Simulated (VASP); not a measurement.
# Li3Zn in VASP: notebook

Runs on Li3Zn. Level: r2SCAN. Tasks: single point.

Everything below comes from runs of VASP 6.6.1. Logs are shortened: lines on timing, memory, paths and dates and some standing lists are left out, and cuts for length are marked.

### 1 The cell of the first run

It takes space group Fm-3m (No. 225, cubic). Conventional cell: a = 6.344 Å, b = 6.344 Å, c = 6.344 Å, α = 90.00°, β = 90.00°, γ = 90.00°. Within 3.6 Å of Li (site symmetry -43m) lie 4 Zn at 2.75 Å and 10 Li at 2.75 to 3.17 Å. Li (site symmetry m-3m) has 8 Li at 2.75 Å and 6 Zn at 3.17 Å within 3.6 Å. Zn (site symmetry m-3m) has 14 Li at 2.75 to 3.17 Å within 3.6 Å.

### 2 Single point, r2SCAN

The input, POSCAR:

```
Li3Zn
1.0
    0.0000000000      3.1718611500      3.1718611500
    3.1718611500      0.0000000000      3.1718611500
    3.1718611500      3.1718611500      0.0000000000
Li Zn
3 1
Direct
    0.2499999992      0.2499999992      0.2499999992
    0.7499999992      0.7499999992      0.7499999992
    0.5000000000      0.5000000000      0.5000000000
    0.0000000000      0.0000000000      0.0000000000
```

The input, INCAR.step1:

```
SYSTEM = Li3Zn
ALGO = Normal
EDIFF = 1E-4
ENCUT = 520
GGA = PE
ISMEAR = 1
LASPH = .TRUE.
LCHARG = .FALSE.
LREAL = .FALSE.
LWAVE = .TRUE.
NBANDS = 18
NELM = 80
PREC = Accurate
SIGMA = 0.15
```

The input, INCAR.step2:

```
SYSTEM = Li3Zn
ALGO = Normal
EDIFF = 1E-7
ENCUT = 520
ISIF = 2
ISMEAR = 1
ISTART = 1
LASPH = .TRUE.
LCHARG = .TRUE.
LELF = .TRUE.
LMIXTAU = .TRUE.
LREAL = .FALSE.
LVHAR = .TRUE.
LWAVE = .FALSE.
METAGGA = R2SCAN
NBANDS = 18
NELM = 80
PREC = Accurate
SIGMA = 0.15
```

The input, KPOINTS:

```
k-points
0
G
  6 6 6
  0 0 0
```

Potentials or basis: VASP PAW PBE potentials, release 64 (Li_sv, Zn).

Run with:

```sh
cat potpaw_PBE.64/Li_sv/POTCAR potpaw_PBE.64/Zn/POTCAR > POTCAR
cp INCAR.step1 INCAR
mpirun -np 1 vasp_std > vasp.out
cp INCAR.step2 INCAR
mpirun -np 1 vasp_std > vasp.out
```

OUTCAR:

```text
SYSTEM = Li3Zn
   EDIFF = 1E-7
   ENCUT = 520
   ISIF = 2
   ISMEAR = 1
   ISTART = 1
   LASPH = .TRUE.
   LREAL = .FALSE.
   METAGGA = R2SCAN
   NELM = 80
   PREC = Accurate

 ion  position               nearest neighbor table
   1  0.250  0.250  0.250-   4 2.75   4 2.75   4 2.75   4 2.75
   2  0.750  0.750  0.750-   4 2.75   4 2.75   4 2.75   4 2.75
   3  0.500  0.500  0.500-
   4  0.000  0.000  0.000-   1 2.75   2 2.75   2 2.75   2 2.75   1 2.75   1 2.75   1 2.75   2 2.75

  LATTYP: Found a face centered cubic cell.
 ALAT       =     6.3437223000

  Lattice vectors:

 A1 = (   0.0000000000,   3.1718611500,   3.1718611500)
 A2 = (   3.1718611500,   0.0000000000,   3.1718611500)
 A3 = (   3.1718611500,   3.1718611500,   0.0000000000)

Analysis of symmetry for initial positions (statically):
=====================================================================
 Subroutine PRICEL returns:
 Original cell was already a primitive cell.

 Routine SETGRP: Setting up the symmetry group for a
 face centered cubic supercell.

 Subroutine GETGRP returns: Found 48 space group operations
 (whereof 48 operations were pure point group operations)
 out of a pool of 48 trial point group operations.

The static configuration has the point symmetry O_h .

Analysis of symmetry for dynamics (positions and initial velocities):
=====================================================================
 Subroutine PRICEL returns:
 Original cell was already a primitive cell.

 Routine SETGRP: Setting up the symmetry group for a
 face centered cubic supercell.

 Subroutine GETGRP returns: Found 48 space group operations
 (whereof 48 operations were pure point group operations)
 out of a pool of 48 trial point group operations.

The dynamic configuration has the point symmetry O_h .

 Subroutine INISYM returns: Found 48 space group operations
 (whereof 48 operations are pure point group operations),
 and found     1 'primitive' translations

----------------------------------------------------------------------------------------

                                     Primitive cell

  volume of cell :      63.8223

  direct lattice vectors                    reciprocal lattice vectors
     0.000000000  3.171861150  3.171861150    -0.157636156  0.157636156  0.157636156
     3.171861150  0.000000000  3.171861150     0.157636156 -0.157636156  0.157636156
     3.171861150  3.171861150  0.000000000     0.157636156  0.157636156 -0.157636156

  length of vectors
     4.485689056  4.485689056  4.485689056     0.273033832  0.273033832  0.273033832

  position of ions in fractional coordinates (direct lattice)
     0.249999999  0.249999999  0.249999999
     0.749999999  0.749999999  0.749999999
     0.500000000  0.500000000  0.500000000
     0.000000000  0.000000000  0.000000000

  ion indices of the primitive-cell ions
   primitive index   ion index
                 1           1
                 2           2
                 3           3
                 4           4

----------------------------------------------------------------------------------------

 KPOINTS: k-points

Automatic generation of k-mesh.
 Grid dimensions read from file:
 generate k-points for:    6    6    6

 Generating k-lattice:

  Cartesian coordinates                     Fractional coordinates (reciprocal lattice)
    -0.026272693  0.026272693  0.026272693     0.166666667  0.000000000  0.000000000
     0.026272693 -0.026272693  0.026272693     0.000000000  0.166666667  0.000000000
     0.026272693  0.026272693 -0.026272693     0.000000000  0.000000000  0.166666667

  Length of vectors
     0.045505639  0.045505639  0.045505639

  Shift w.r.t. Gamma in fractional coordinates (k-lattice)
     0.000000000  0.000000000  0.000000000

 Subroutine IBZKPT returns following result:
 ===========================================

 Found     16 irreducible k-points:

 Following reciprocal coordinates:
            Coordinates               Weight
  0.000000  0.000000  0.000000      1.000000
  0.166667  0.000000  0.000000      8.000000
  0.333333  0.000000  0.000000      8.000000
  0.500000  0.000000  0.000000      4.000000
  0.166667  0.166667  0.000000      6.000000
  0.333333  0.166667  0.000000     24.000000
[... 8 lines left out ...]
 -0.333333  0.333333  0.166667     24.000000
 -0.333333  0.500000  0.166667     12.000000
   k-points           NKPTS =     16   k-points in BZ     NKDIM =     16   number of bands    NBANDS=     18
   number of dos      NEDOS =    301   number of ions     NIONS =      4
   total plane-waves  NPLWV =  46656
   dimension x,y,z NGX =    36 NGY =   36 NGZ =   36
   dimension x,y,z NGXF=    72 NGYF=   72 NGZF=   72
   ions per type =               3   1
   NGX,Y,Z   is equivalent  to a cutoff of  13.34, 13.34, 13.34 a.u.
   NGXF,Y,Z  is equivalent  to a cutoff of  26.68, 26.68, 26.68 a.u.
 SYSTEM =  Li3Zn
   PREC   = accura    normal or accurate (medium, high low for compatibility)
   ISTART =      1    job   : 0-new  1-cont  2-samecut
   ICHARG =      0    charge: 1-file 2-atom 10-const
   ISPIN  =      1    spin polarized calculation?
   LNONCOLLINEAR =      F non collinear calculations
   LSORBIT =      F    spin-orbit coupling
   LASPH  =      T    aspherical Exc in radial PAW
   ENCUT  =  520.0 eV  38.22 Ry    6.18 a.u.   8.34  8.34  8.34*2*pi/ulx,y,z
   NELM   =     80;   NELMIN=  2; NELMDL=  0     # of ELM steps
   EDIFF  = 0.1E-06   stopping-criterion for ELM
   LREAL  =      F    real-space projection
   EDIFFG = 0.1E-05   stopping-criterion for IOM
   NSW    =      0    number of steps for IOM
   IBRION =     -1    ionic relax: 0-MD 1-quasi-New 2-CG
   NFREE  =      0    steps in history (QN), initial steepest desc. (CG)
   ISIF   =      2    stress and relaxation
   ISYM   =      2    0-nonsym 1-usesym 2-fastsym
   POTIM  = 0.5000    time-step for ionic-motion
   TEBEG  =    0.0;   TEEND  =   0.0 temperature during run
   PSTRESS=    0.0 pullay stress
   NELECT =      21.0000    total number of electrons
   NUPDOWN=      -1.0000    fix difference up-down
   EMIN   =  10.00;   EMAX   =-10.00  energy-range for DOS
   EFERMI =   0.00;   METHOD = LEGACY
   ISMEAR =     1;   SIGMA  =   0.15  broadening in eV -4-tet -1-fermi 0-gaus
   EFERMI_NEDOS =   21; number of points for ismear=-14 and -15
   IALGO  =     38    algorithm
   IMIX   =      4    mixing-type and parameters
     AMIX     =   0.40;   BMIX     =  1.00
     AMIX_MAG =   1.60;   BMIX_MAG =  1.00
  volume/ion in A,a.u.               =      15.96       107.67
  Fermi-wavevector in a.u.,A,eV,Ry     =   1.130205  2.135777 17.379573  1.277363
  Thomas-Fermi vector in A             =   2.266900
   LORBIT       =      0    0 simple, 1 ext, 2 COOP (PROOUT), +10 PAW based schemes
   METAGGA = R2SCAN    functional components
   LHFCALC =     F    Hartree Fock is set to
   AEXX    =    0.0000 exact exchange contribution
   IVDW    =     0    specifies the selected vdW correction
   LEPSILON=     F    determine dielectric tensor
   LRPA    =     F    only Hartree local field effects (RPA)
 non-spin polarized calculation
 Methfessel and Paxton  Order N= 1 SIGMA  =   0.15
  energy-cutoff  :      520.00
  volume of cell :       63.82
 maximum number of plane-waves:      1759
 NGX is ok and might be reduce to    36
   NGX = 17   NGY = 17   NGZ = 17

 number of electron      20.9999976 magnetization

 Free energy of the ion-electron system (eV)
  ---------------------------------------------------
  ext. energy  EPLUGINS =         0.00000000
  ---------------------------------------------------
  free energy    TOTEN  =       -16.40994447 eV

  energy without entropy =      -16.40241042  energy(sigma->0) =      -16.40743312

 E-fermi :   1.4528     XC(G=0):  -9.2193

 val. band max:        1.4481917514   @ k =  -0.3333   0.3333   0.1667
 cond. band min:       1.4854894336   @ k =   0.5000   0.3333   0.0000
 fundamental gap:      0.0372976823
 Fermi energy:         1.4527939733

 k-point     1 :       0.0000    0.0000    0.0000
  band No.  band energies     occupation
      1     -46.3799      2.00000
      2     -46.0451      2.00000
      3     -46.0339      2.00000
      4      -5.8109      2.00000
      5      -5.8109      2.00000
      6      -5.8109      2.00000
[... 10 lines left out ...]
     17       8.2814      0.00000
     18       8.2819      0.00000

 k-point     2 :       0.1667    0.0000    0.0000
  band No.  band energies     occupation
      1     -46.3793      2.00000
      2     -46.0447      2.00000
      3     -46.0346      2.00000
      4      -5.8069      2.00000
      5      -5.8033      2.00000
      6      -5.8033      2.00000
[... 10 lines left out ...]
     17       7.3511      0.00000
     18       8.5699      0.00000

 k-point     3 :       0.3333    0.0000    0.0000
  band No.  band energies     occupation
      1     -46.3783      2.00000
      2     -46.0431      2.00000
      3     -46.0370      2.00000
      4      -5.8021      2.00000
      5      -5.7977      2.00000
      6      -5.7976      2.00000
[... 10 lines left out ...]
     17       9.4587      0.00000
     18       9.4589      0.00000

 k-point     4 :       0.5000    0.0000    0.0000
  band No.  band energies     occupation
      1     -46.3778      2.00000
      2     -46.0405      2.00000
      3     -46.0399      2.00000
      4      -5.8006      2.00000
      5      -5.7996      2.00000
      6      -5.7995      2.00000
[... 207 lines left out ...]
      4      -5.7959      2.00000
      5      -5.7912      2.00000
      6      -5.7742      2.00000
[... 10 lines left out ...]
     17      10.5513      0.00000
     18      11.9992      0.00000

 k-point    15 :      -0.3333    0.3333    0.1667
  band No.  band energies     occupation
      1     -46.3773      2.00000
      2     -46.0405      2.00000
      3     -46.0403      2.00000
      4      -5.7955      2.00000
      5      -5.7856      2.00000
      6      -5.7657      2.00000
[... 10 lines left out ...]
     17      10.8717      0.00000
     18      11.6093      0.00000

 k-point    16 :      -0.3333    0.5000    0.1667
  band No.  band energies     occupation
      1     -46.3772      2.00000
      2     -46.0416      2.00000
      3     -46.0393      2.00000
      4      -5.7978      2.00000
      5      -5.7954      2.00000
      6      -5.7621      2.00000
[... 10 lines left out ...]
     17      12.4179      0.00000
     18      12.9515      0.00000

------------------------ aborting loop because EDIFF is reached ----------------------------------------

  FORCE on cell =-STRESS in cart. coord.  units (eV):
  Direction    XX          YY          ZZ          XY          YZ          ZX
  --------------------------------------------------------------------------------------
  -------------------------------------------------------------------------------------
  Total        0.1520861      0.1520861      0.1520861     -0.0000000      0.0000000      0.0000000
  in kB        3.8179279      3.8179279      3.8179279     -0.0000000      0.0000000      0.0000000
  external PRESSURE =       3.8179279 kB  Pullay stress =       0.0000000 kB

 VOLUME and BASIS-vectors are now :
 -----------------------------------------------------------------------------
  energy-cutoff  :      520.00
  volume of cell :       63.82
      direct lattice vectors                 reciprocal lattice vectors
     0.000000000  3.171861150  3.171861150    -0.157636156  0.157636156  0.157636156
     3.171861150  0.000000000  3.171861150     0.157636156 -0.157636156  0.157636156
     3.171861150  3.171861150  0.000000000     0.157636156  0.157636156 -0.157636156

 POSITION                                       TOTAL-FORCE (eV/Angst)
 -----------------------------------------------------------------------------------
      1.58593      1.58593      1.58593         0.000000      0.000000      0.000000
      4.75779      4.75779      4.75779        -0.000000     -0.000000     -0.000000
      3.17186      3.17186      3.17186         0.000000     -0.000000      0.000000
      0.00000      0.00000      0.00000         0.000000     -0.000000      0.000000
 -----------------------------------------------------------------------------------
    total drift:                                0.000005      0.000005      0.000005

  FREE ENERGIE OF THE ION-ELECTRON SYSTEM (eV)
  ---------------------------------------------------
  free  energy   TOTEN  =       -16.4099444731 eV

  energy  without entropy=      -16.4024104174  energy(sigma->0) =      -16.40743312
```

Wall time 62 s (1 thread of Intel Xeon Platinum 8488C (Sapphire Rapids), shared host); peak memory 0.21 GiB.

Results:

| Item | Value |
| --- | --- |
| Free energy | -16.4099 eV |
| Band gap on the k mesh | zero (an odd number of electrons rules out a gap without spin polarisation) |

Caveat: the cutoff is under 1.25 times the usual one of these potentials, so pressure, stress and relaxed cells hold a basis-set (Pulay) error; the PAW data sets were made with another functional, which shifts forces and pressure a little.

### 3 Single point, r2SCAN

Edit POSCAR of step 2 so:

```diff
@@ -11,2 +11,2 @@
     0.5000000000      0.5000000000      0.5000000000
-    0.0000000000      0.0000000000      0.0000000000
+    0.0000000000      0.0000000000      0.0050000000
```

The input, INCAR.step1:

```
PREC = Accurate ; ENCUT = 520
ISMEAR = 1 ; SIGMA = 0.15
LREAL = False ; LASPH = True
NELM = 60 ; NBANDS = 18
GGA = PE ; ALGO = Normal
EDIFF = 1E-4 ; LWAVE = True
LCHARG = False
```

The input, INCAR.step2:

```
PREC = Accurate ; ENCUT = 520
EDIFF = 1E-7 ; ISMEAR = 1
SIGMA = 0.15 ; LREAL = False
LASPH = True ; NELM = 60
ALGO = Normal ; ISIF = 2
LWAVE = False ; LCHARG = False
METAGGA = R2SCAN ; LMIXTAU = True
NBANDS = 18 ; ISTART = 1
```

The input, KPOINTS:

```
Automatic mesh
0
Gamma
  6 6 6
```

Potentials or basis: VASP PAW PBE potentials, release 64 (Li_sv, Zn).

Run with:

```sh
cat potpaw_PBE.64/Li_sv/POTCAR potpaw_PBE.64/Zn/POTCAR > POTCAR
cp INCAR.step1 INCAR
mpirun -np 1 vasp_std > vasp.out
cp INCAR.step2 INCAR
mpirun -np 1 vasp_std > vasp.out
```

Run time: 2.8 min. Hardware: 1 thread of Intel Xeon Platinum 8488C (Sapphire Rapids), shared host; peak memory 0.23 GiB.

It converged, with:

- Free energy: -16.4096 eV
- Largest force: 0.038 eV/Å
- Band gap on the k mesh: zero (an odd number of electrons rules out a gap without spin polarisation)

Forces on the atoms (eV/Å):
```
Li   0.015  0.015  0.000
Li   0.015  0.015  0.000
Li  -0.003 -0.003  0.000
Zn  -0.027 -0.027  0.000
```

Levels at points of the mesh, in eV from the Fermi level:
```tsv
k point	band 8	band 9	band 10	band 11	band 12	band 13
(0.00, 0.00, 0.00)	-7.20	-6.21	3.34	3.34	3.34	4.44
(0.50, 0.00, 0.00)	-7.19	-4.62	-2.54	2.31	2.31	3.41
(0.00, 0.00, 0.50)	-7.19	-4.62	-2.54	2.31	2.31	3.41
(0.50, 0.50, 0.00)	-7.18	-3.93	-1.82	-0.32	-0.32	2.57
(0.00, 0.50, 0.50)	-7.18	-3.93	-1.82	-0.32	-0.32	2.57
```

Caveat: the cutoff is under 1.25 times the usual one of these potentials, so pressure, stress and relaxed cells hold a basis-set (Pulay) error; the PAW data sets were made with another functional, which shifts forces and pressure a little.

### 4 Single point, r2SCAN

Edit POSCAR of step 3 so:

```diff
@@ -11,2 +11,2 @@
     0.5000000000      0.5000000000      0.5000000000
-    0.0000000000      0.0000000000      0.0050000000
+    0.0000000000      0.0000000000      0.0100000000
```

The input, INCAR.step1:

```
SYSTEM = Li3Zn
  ALGO = Normal
  EDIFF = 1E-4
  ENCUT = 520
  GGA = PE
  ISMEAR = 1
  LASPH = .True.
  LCHARG = .False.
  LREAL = .False.
  LWAVE = .True.
  NBANDS = 18
  NELM = 80
  PREC = Accurate
  SIGMA = 0.15
```

The input, INCAR.step2:

```
SYSTEM = Li3Zn
  ALGO = Normal
  EDIFF = 1E-6
  ENCUT = 520
  ISIF = 2
  ISMEAR = 1
  ISTART = 1
  LASPH = .True.
  LCHARG = .False.
  LMIXTAU = .True.
  LREAL = .False.
  LWAVE = .False.
  METAGGA = R2SCAN
  NBANDS = 18
  NELM = 80
  PREC = Accurate
  SIGMA = 0.15
```

The input, KPOINTS:

```
k-points
0
Gamma
  6 6 6
  0 0 0
```

Run with:

```sh
cat potpaw_PBE.64/Li_sv/POTCAR potpaw_PBE.64/Zn/POTCAR > POTCAR
cp INCAR.step1 INCAR
mpirun -np 1 vasp_std > vasp.out
cp INCAR.step2 INCAR
mpirun -np 1 vasp_std > vasp.out
```

Wall time 2.4 min (1 thread of Intel Xeon Platinum 8488C (Sapphire Rapids), shared host); peak memory 0.23 GiB.

It converged, with:

```
Free energy            : -16.4080 eV
Largest force          : 0.096 eV/Å
Band gap on the k mesh : zero (an odd number of electrons rules out a gap without spin polarisation)
```

Forces on the atoms (eV/Å):
```
Li   0.035  0.035  0.002
Li   0.035  0.035 -0.002
Li  -0.002 -0.002  0.000
Zn  -0.068 -0.068  0.000
```

Levels at points of the mesh, in eV from the Fermi level:
```tsv
k point	band 6	band 7	band 8	band 9	band 10	band 11	band 12	band 13	band 14	band 15
(0.00, 0.00, 0.00)	-7.27	-7.21	-7.21	-6.21	3.34	3.34	3.34	4.44	4.44	4.44
(0.50, 0.00, 0.00)	-7.25	-7.19	-7.19	-4.63	-2.54	2.31	2.31	3.41	3.41	5.50
(0.00, 0.00, 0.50)	-7.25	-7.19	-7.19	-4.63	-2.54	2.31	2.31	3.41	3.41	5.50
(0.50, 0.50, 0.00)	-7.20	-7.20	-7.18	-3.93	-1.82	-0.32	-0.32	2.57	4.72	10.53
(0.00, 0.50, 0.50)	-7.20	-7.20	-7.18	-3.93	-1.82	-0.32	-0.32	2.57	4.72	10.52
```

Caveat: the cutoff is under 1.25 times the usual one of these potentials, so pressure, stress and relaxed cells hold a basis-set (Pulay) error; the PAW data sets were made with another functional, which shifts forces and pressure a little.

### 5 Summary

```tsv
cell	gap on the mesh (eV)	largest force (eV/Å)
as given, atomic positions A	none	-
as given, atomic positions B	none	0.04
as given, atomic positions C	none	0.10
```

Alike in all rows: task single point; level r2SCAN; potentials or basis VASP PAW PBE potentials, release 64 (Li_sv, Zn); no spin polarisation; k mesh 6 × 6 × 6; cutoff (eV) 520; smearing methfessel-paxton 0.15 eV.

Caveats: the cutoff is under 1.25 times the usual one of these potentials, so pressure, stress and relaxed cells hold a basis-set (Pulay) error; the PAW data sets were made with another functional, which shifts forces and pressure a little.

Total energies depend on the potentials used, so only differences within one code and one set of settings carry meaning.
